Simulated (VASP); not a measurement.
## NaNiO2: energy above the lowest point against volume scale, fitted and tested on a withheld row

System: NaNiO2, 1 Na, 1 Ni and 2 O in the cell, space group C2/m. From the study “A VASP study of NaNiO2 (r2SCAN): structure first, properties next”.

Method: r2SCAN, spin-polarised from a ferromagnetic start; plane waves and PAW (Na_pv, Ni, O) (VASP 6.6.1). Settings shared by all rows: PAW datasets (Na_pv, Ni, O), PAW release PBE 64, 11×11×5 k-mesh, ENCUT 520 eV, ISMEAR 0, SIGMA 0.05 eV, starting moments 0.003 0.847 0.063 0.063 μB. The run is spin-polarised, with a total moment of 1.00 μB a cell. Of 4 collinear starts at r2SCAN, the lowest ends ferromagnetic, by a margin too small to settle the order; experiment finds antiferromagnetic order below 23 K (arxiv:cond-mat/0409727). Semilocal functionals usually underestimate gaps. Only a few collinear orders were tried, on the cell as listed. No search among competing phases was made, and a listed structure need not be the one stable at ambient conditions. All values are for a static lattice at zero temperature.

Computed values, one withheld:

| volume scale | energy above the lowest point (meV/atom) |
| --- | --- |
| 0.94 | 20.94 |
| 0.96 | 9.06 |
| 0.98 | 2.23 |
| 1 | 0.00 |
| 1.02 | 1.82 |
| 1.04 | ? |
| 1.06 | 15.89 |

Q: What energy above the lowest point should the row at volume scale = 1.04 hold? Fit a suitable law to the other rows.

**Law.** Energy against volume follows the Birch–Murnaghan form, which is a polynomial in the Eulerian strain: third order, a cubic in t = (V/1)^(−2/3) − 1. In symbols, E = c0 + c1 t + c2 t² + c3 t³, with energy above the lowest point in meV/atom.

**Fit.** Least squares on 6 rows gives c0 = 0.0015606, c1 = 10.4524, c2 = 11382.1 and c3 = 4250.9.

| volume scale | t | computed | fit | computed − fit |
| --- | --- | --- | --- | --- |
| 0.94 | 0.042113 | 20.94 | 20.945 | -0.005 |
| 0.96 | 0.027588 | 9.06 | 9.042 | 0.018 |
| 0.98 | 0.01356 | 2.23 | 2.247 | -0.017 |
| 1 | 0 | 0.00 | 0.002 | -0.002 |
| 1.02 | -0.013115 | 1.82 | 1.813 | 0.007 |
| 1.06 | -0.038101 | 15.89 | 15.892 | -0.002 |

The slope vanishes at t = -4.59e-4, so the minimum lies at V = 1 × (1 + t)^(−3/2) = 1.001.

Shape and fractional positions are held, so this modulus can lie above that of a cell free to relax.

**Prediction.** At volume scale = 1.04, t = -0.025808, so the law predicts 7.240 meV/atom. The computed value is 7.24 meV/atom, within one unit of its last digit of the prediction. The row lies between fitted rows, so this is an interpolation. The miss is of the size of the rounding of the printed values.

Wall times in the study that this comes from, which may hold more runs than are used here (VASP, SCF, r2SCAN, spin-polarised, NaNiO2, 4 atoms, k-mesh 11×11×5, cutoff 520 eV): 7 runs, 2.5 to 3.4 min each, on 8 MPI ranks of AMD EPYC 9R14 (Zen 4), shared host.

[Hosts, paths, dates, database ids (printed as entryN), source tags and the programs' standing remarks are cut or masked in the printed files.]

[A measured line is paired with the nearest computed mode of its activity, which favours agreement.]

[In band tables of VASP the shares of atoms and orbitals are scaled to a sum of 1 inside the atoms' spheres.]
